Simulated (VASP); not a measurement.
# Be24H47 (a cell with a defect) in VASP: further runs, part 2 of 3

VASP 6.6.1. Earlier steps stand in the parts before.

## (3) Single point, HSE06, collinear spin

POSCAR reads:

```
Be24H47
1.0
    0.0000000000      8.7573595500      7.5377721600
    3.9933261500      0.0000000000      7.5377721600
    3.9933261500      8.7573595500      0.0000000000
Be H
24 47
Direct
    0.1366023900      0.6192812900      0.3722902700
    0.3771354300      0.8708651800      0.6296627100
    0.6302794200      0.1230879200      0.8722158100
    0.8567939300      0.3885674000      0.1382216000
    0.1270892400      0.6226501500      0.8740734600
    0.3772541600      0.8761210200      0.1220176800
    0.6171879400      0.1283663400      0.3764161200
    0.8788245000      0.3737895100      0.6197115600
    0.0287052100      0.4703028000      0.6424364000
    0.2789512500      0.7187920800      0.8919451600
    0.5277087700      0.9751987000      0.1405142600
    0.7764588700      0.2213719100      0.3894098400
    0.1397284000      0.3576140800      0.0249964300
    0.3788153500      0.6341528800      0.2840522600
    0.6460999700      0.8575075000      0.5229137900
    0.8967784900      0.1053047000      0.7700813800
    0.1145990800      0.8830165900      0.2242332700
    0.3557916700      0.1368887200      0.4793963200
    0.6117488700      0.3873551900      0.7200150900
    0.8558529200      0.6432222100      0.9776549400
    0.2250981100      0.7767926400      0.6129650400
    0.4749206700      0.0247128000      0.8578984900
    0.6780623600      0.2997877400      0.1249601200
    0.9833927600      0.5236524900      0.3530722600
    0.1650873900      0.9903151400      0.2447578400
    0.4033737300      0.2387264900      0.5115387000
    0.6677276500      0.4886620600      0.7377488500
    0.9154800200      0.7405981800      0.9937485300
    0.0096913100      0.8318719800      0.4030353100
    0.2576905000      0.0823331700      0.6563119500
    0.5129248200      0.3356086800      0.8995625000
    0.7512851200      0.6013161700      0.1632950500
    0.2485675300      0.5979403900      0.6616031700
    0.5008165300      0.8451749600      0.9090566100
    0.7207093100      0.1145904300      0.1691946900
    0.9997764400      0.3488631400      0.4077472200
    0.1010893000      0.7438018600      0.9911818400
    0.3488027200      1.0058264200      0.2343741800
    0.5972648700      0.2524217200      0.4831219300
    0.8496127800      0.5035850200      0.7330363800
    0.2107582300      0.7906471500      0.4727242500
    0.4757423200      0.0274961100      0.7072827000
    0.7234721400      0.2808860600      0.9456443500
    0.9808376100      0.5308315800      0.2041486700
    0.2078854100      0.2823555000      0.4769334200
    0.4611362200      0.5352794900      0.7207084900
    0.7115954700      0.7911034900      0.9704407400
    0.9634142800      0.0339262700      0.2218814700
    0.0199979200      0.4666641500      0.7997752500
    0.2828704100      0.7114501500      0.0406443600
    0.5270594500      0.9705081500      0.2919605800
    0.7758754100      0.2136430700      0.5409708100
    0.0403288200      0.9640791600      0.7816236200
    0.2863237200      0.2063813900      0.0290832200
    0.8008794500      0.7126320500      0.5189232600
    0.1662528800      0.4894181800      0.2586408200
    0.4050807200      0.7470344100      0.5120942600
    0.6506899300      0.0020471200      0.7616229500
    0.8409569800      0.2978804400      0.0466880700
    0.0249534900      0.6392184500      0.5817537500
    0.2566013700      0.8969603500      0.8414758100
    0.5108912800      0.1498793400      0.0844400800
    0.7495429200      0.4032166300      0.3455802300
    0.2419018700      0.4093489100      0.8461546500
    0.5022687600      0.6652976200      0.1018831000
    0.7393664100      0.9154848700      0.3458230100
    0.9955451000      0.1617666400      0.5940791500
    0.0730326900      0.2678201200      0.0097413900
    0.4200928800      0.4460353700      0.2607244800
    0.5902325500      0.7556455500      0.5055934000
    0.8445682400      0.0051358900      0.7433572000
```

INCAR.step1 reads:

```
SYSTEM = Be24H47
PREC = Accurate
ENCUT = 520
EDIFF = 1E-5
ISMEAR = 0
SIGMA = 0.01
LREAL = Auto
LASPH = .TRUE.
NELM = 150
ALGO = Normal
ISIF = 2
LWAVE = .TRUE.
LCHARG = .FALSE.
ISPIN = 2
MAGMOM = 0.03 0 0 0 0 0 0 0 0 0 0 0 0 0.04 0 0 0 0 0 0 0 0 0.02 0 0.01 0 0 0 0.02 0 0 0 0 0 0 0 0 0 0 0 0 0 0 0 0 0 0 0 0 0 0 0 0 0 0 0 0 0 0 0 0 0 0 0 0 0 0 0 -0.02 0 0
LORBIT = 11
NUPDOWN = 1.0
NBANDS = 92
GGA = PE
LUSENCCL = .FALSE.
```

INCAR.step2 reads:

```
SYSTEM = Be24H47
PREC = Accurate
ENCUT = 520
EDIFF = 1E-6
ISMEAR = 0
SIGMA = 0.01
LREAL = Auto
LASPH = .TRUE.
NELM = 150
ALGO = Normal
ISIF = 2
LWAVE = .FALSE.
LCHARG = .FALSE.
ISPIN = 2
MAGMOM = 0.03 0 0 0 0 0 0 0 0 0 0 0 0 0.04 0 0 0 0 0 0 0 0 0.02 0 0.01 0 0 0 0.02 0 0 0 0 0 0 0 0 0 0 0 0 0 0 0 0 0 0 0 0 0 0 0 0 0 0 0 0 0 0 0 0 0 0 0 0 0 0 0 -0.02 0 0
LORBIT = 11
NUPDOWN = 1.0
GGA = PE
LHFCALC = .TRUE.
HFSCREEN = 0.2079
PRECFOCK = Fast
NBANDS = 92
ISTART = 1
LUSENCCL = .FALSE.
```

KPOINTS reads:

```
Automatic mesh
0
G
  1 1 1
  0 0 0
```

Potentials or basis: VASP PAW PBE potentials, release 64 (Be, H).

On the command line:

```
$ cat potpaw_PBE.64/Be/POTCAR potpaw_PBE.64/H/POTCAR > POTCAR
$ cp INCAR.step1 INCAR
$ mpirun -np 1 vasp_gam > vasp.out
$ cp INCAR.step2 INCAR
$ mpirun -np 1 vasp_gam > vasp.out
```

OUTCAR:

```text
SYSTEM = Be24H47
   PREC = Accurate
   ENCUT = 520
   EDIFF = 1E-6
   ISMEAR = 0
   LREAL = Auto
   LASPH = .TRUE.
   NELM = 150
   ISIF = 2
   ISPIN = 2
   LORBIT = 11
   NUPDOWN = 1.0
   GGA = PE
   LHFCALC = .TRUE.
   HFSCREEN = 0.2079
   PRECFOCK = Fast
   ISTART = 1

 ion  position               nearest neighbor table
   1  0.137  0.619  0.372-  60 1.43  56 1.43  29 1.44  14 2.38
   2  0.377  0.871  0.630-  30 1.43  61 1.43  70 1.44  57 1.44
   3  0.630  0.123  0.872-  31 1.43  58 1.43  71 1.43  62 1.43
   4  0.857  0.389  0.138-  63 1.43  32 1.43  59 1.43  68 1.45
   5  0.127  0.623  0.874-  28 1.43  37 1.43  64 1.43  33 1.44
   6  0.377  0.876  0.122-  34 1.43  25 1.43  38 1.43  65 1.45  14 2.33
   7  0.617  0.128  0.376-  39 1.43  26 1.43  66 1.43  35 1.44
   8  0.879  0.374  0.620-  67 1.43  36 1.43  27 1.43  40 1.44
   9  0.029  0.470  0.642-  45 1.42  40 1.43  60 1.43  49 1.44
  10  0.279  0.719  0.892-  46 1.42  61 1.43  37 1.43  50 1.45
  11  0.528  0.975  0.141-  47 1.42  62 1.43  38 1.43  51 1.45
  12  0.776  0.221  0.389-  48 1.43  63 1.43  39 1.43  52 1.44
  13  0.140  0.358  0.025-  44 1.42  64 1.43  68 1.44  54 1.44
  14  0.379  0.634  0.284-  41 1.39  69 1.40  65 1.41   6 2.33  23 2.34   1 2.38
  15  0.646  0.858  0.523-  42 1.42  70 1.43  66 1.44  55 1.45
  16  0.897  0.105  0.770-  43 1.40  71 1.43  67 1.43  53 1.45
  17  0.115  0.883  0.224-  50 1.42  25 1.44  29 1.44  48 1.47
  18  0.356  0.137  0.479-  51 1.42  30 1.43  26 1.43  45 1.44
  19  0.612  0.387  0.720-  52 1.42  27 1.43  31 1.43  46 1.44
  20  0.856  0.643  0.978-  49 1.42  28 1.43  32 1.43  47 1.44
  21  0.225  0.777  0.613-  57 1.43  53 1.43  33 1.43  41 1.44
  22  0.475  0.025  0.858-  54 1.42  58 1.43  34 1.44  42 1.44
  23  0.678  0.300  0.125-  43 1.43  35 1.43  59 1.46  14 2.34
  24  0.983  0.524  0.353-  55 1.43  36 1.43  44 1.44  56 1.46
  25  0.165  0.990  0.245-   6 1.43  17 1.44
  26  0.403  0.239  0.512-  18 1.43   7 1.43
  27  0.668  0.489  0.738-  19 1.43   8 1.43
  28  0.915  0.741  0.994-  20 1.43   5 1.43
  29  0.010  0.832  0.403-  17 1.44   1 1.44
  30  0.258  0.082  0.656-  18 1.43   2 1.43
[... 36 lines left out ...]
  67  0.996  0.162  0.594-   8 1.43  16 1.43
  68  0.073  0.268  0.010-  13 1.44   4 1.45
  69  0.420  0.446  0.261-  14 1.40
  70  0.590  0.756  0.506-  15 1.43   2 1.44
  71  0.845  0.005  0.743-  16 1.43   3 1.43
[... 400 lines left out ...]
      2      -8.6947      1.00000
      3      -8.5822      1.00000
      4      -8.4563      1.00000
      5      -7.9571      1.00000
      6      -7.9444      1.00000
[... 51 lines left out ...]
     58       5.2920      0.00000
     59       5.3253      0.00000
 [bands above 59 left out]

------------------------ aborting loop because EDIFF is reached ----------------------------------------

  FORCE on cell =-STRESS in cart. coord.  units (eV):
  Direction    XX          YY          ZZ          XY          YZ          ZX
  --------------------------------------------------------------------------------------
  -------------------------------------------------------------------------------------
  Total        6.0570055     -4.5540002      2.0157111      1.2008195     -1.3616560      0.4100475
  in kB       18.4071939    -13.8395722      6.1257309      3.6492815     -4.1380623      1.2461314
  external PRESSURE =       3.5644509 kB  Pullay stress =       0.0000000 kB

 VOLUME and BASIS-vectors are now :
 -----------------------------------------------------------------------------
  energy-cutoff  :      520.00
  volume of cell :      527.21
      direct lattice vectors                 reciprocal lattice vectors
     0.000000000  8.757359550  7.537772160    -0.125208906  0.057094835  0.066332597
     3.993326150  0.000000000  7.537772160     0.125208906 -0.057094835  0.066332597
     3.993326150  8.757359550  0.000000000     0.125208906  0.057094835 -0.066332597

 POSITION                                       TOTAL-FORCE (eV/Angst)
 -----------------------------------------------------------------------------------
      3.95967      4.45656      5.69768         0.093976     -0.014711     -0.009414
      5.99210      8.81689      9.40714        -0.001526     -0.007835      0.009466
      3.97457     13.15789      5.67871        -0.001094     -0.011104     -0.007538
      2.10364      8.71371      9.38725         0.028449     -0.008859     -0.002262
      5.97691      8.76754      5.65136        -0.003599     -0.007546     -0.002252
      3.98589      4.37230      9.44766         0.009388     -0.001181      0.015051
[... 63 lines left out ...]
      5.03654      9.59654     10.14492         0.150561     -0.006191      0.057810
      2.98898     13.90603      6.40488         0.153989      0.006143      0.046306
 -----------------------------------------------------------------------------------
    total drift:                               -0.002009     -0.000679     -0.001136

  FREE ENERGIE OF THE ION-ELECTRON SYSTEM (eV)
  ---------------------------------------------------
  free  energy   TOTEN  =      -277.6897442601 eV

  energy  without entropy=     -277.6897442601  energy(sigma->0) =     -277.68974426

 total charge

# of ion       s       p       d       tot
------------------------------------------
    1        0.399   0.669   0.000   1.068
    2        0.418   0.755   0.000   1.173
    3        0.417   0.751   0.000   1.168
    4        0.413   0.739   0.000   1.152
    5        0.417   0.754   0.000   1.171
    6        0.417   0.757   0.000   1.174
[... 63 lines left out ...]
   70        0.613   0.007   0.000   0.620
   71        0.613   0.007   0.000   0.620
--------------------------------------------------
tot         38.736  18.232   0.000  56.967

 magnetization (x)

# of ion       s       p       d       tot
------------------------------------------
    1        0.027   0.092   0.000   0.119
    2        0.001   0.006   0.000   0.008
    3       -0.000  -0.000   0.000  -0.000
    4        0.000   0.001   0.000   0.001
    5        0.000   0.002   0.000   0.002
    6        0.000   0.003   0.000   0.003
[... 63 lines left out ...]
   70       -0.000   0.000   0.000  -0.000
   71        0.000   0.000   0.000   0.000
--------------------------------------------------
tot          0.064   0.383   0.000   0.447
```

Run time: 4.1 min. Hardware: 1 × NVIDIA H100 80GB with 1 thread of Intel Xeon Platinum 8481C at 2.70GHz (Sapphire Rapids), shared host; peak memory 1.6 GiB.

What came out:

```
Free energy                                           : -277.6897 eV
Pressure                                              : 0.4 GPa
Largest force                                         : 0.184 eV/Å
Net moment                                            : 1.00 μB per cell
Site moments                                          : Be +0.12, +0.01, -0.00, +0.00, +0.18, +0.10 (each value once); H +0.01, +0.00, -0.00, -0.01, -0.02 (each value once) μB
Valence electrons inside the program's atomic spheres : Be 1.07, 1.17, 1.15, 1.18, 1.16, 1.20, 1.06 (each value once); H 0.62, 0.61, 0.63, 0.56 (each value once)
```

Forces in eV/Å, atoms in the order of the input:
```
Be   0.094 -0.015 -0.009
Be  -0.002 -0.008  0.009
Be  -0.001 -0.011 -0.008
Be   0.028 -0.009 -0.002
Be  -0.004 -0.008 -0.002
Be   0.009 -0.001  0.015
Be   0.004  0.003 -0.005
Be   0.001 -0.008  0.000
Be   0.044  0.029 -0.005
Be   0.051  0.038 -0.006
Be   0.052  0.020  0.009
Be   0.036  0.037 -0.005
Be  -0.040  0.036  0.005
Be  -0.100  0.000 -0.095
Be  -0.052  0.030  0.004
Be  -0.028  0.034  0.019
Be   0.066 -0.040 -0.007
Be   0.057 -0.025  0.002
Be   0.052 -0.029 -0.005
Be   0.051 -0.031  0.011
Be  -0.047 -0.036  0.004
Be  -0.050 -0.035  0.002
Be  -0.125 -0.049  0.005
Be  -0.042 -0.040 -0.017
H   -0.151  0.009 -0.057
H   -0.161 -0.010 -0.049
H   -0.143  0.009 -0.058
H   -0.144  0.006 -0.056
H   -0.143 -0.003  0.053
H   -0.151  0.012  0.051
H   -0.150  0.005  0.048
H   -0.163 -0.005  0.029
H    0.153  0.015  0.058
H    0.158  0.002  0.047
H    0.149  0.011  0.050
H    0.146  0.008  0.058
H   -0.146 -0.011  0.056
H   -0.156  0.008  0.045
H   -0.146 -0.009  0.043
H   -0.148  0.008  0.046
H   -0.110  0.115  0.030
H   -0.067  0.115 -0.001
H   -0.053  0.111 -0.019
H   -0.067  0.107 -0.014
H    0.069  0.118  0.010
H    0.069  0.116  0.000
H    0.070  0.115 -0.008
H    0.079  0.077  0.004
H    0.064 -0.110  0.018
H    0.066 -0.114  0.008
H    0.070 -0.106 -0.008
H    0.073 -0.114  0.015
H   -0.077 -0.114 -0.004
H   -0.072 -0.109  0.019
H   -0.067 -0.111 -0.018
H    0.143  0.015 -0.016
H    0.156  0.011 -0.058
H    0.147  0.008 -0.053
H    0.106  0.044 -0.041
H   -0.137 -0.032 -0.065
H   -0.151 -0.014 -0.057
H   -0.142 -0.006 -0.061
H   -0.148 -0.026 -0.046
H    0.152 -0.005 -0.054
H    0.161 -0.025 -0.082
H    0.151 -0.003 -0.050
H    0.139 -0.011 -0.050
H    0.131 -0.005  0.049
H    0.082  0.015  0.164
H    0.151 -0.006  0.058
H    0.154  0.006  0.046
```

Caveat: the k points lie up to 0.96 Å⁻¹ apart, too coarse for converged energies, forces and pressures; the PAW data sets were made with another functional, which shifts forces and pressure a little; the total moment is fixed, so each spin has its own Fermi level and the state may be an excited one.

[end of part 2 of 3]
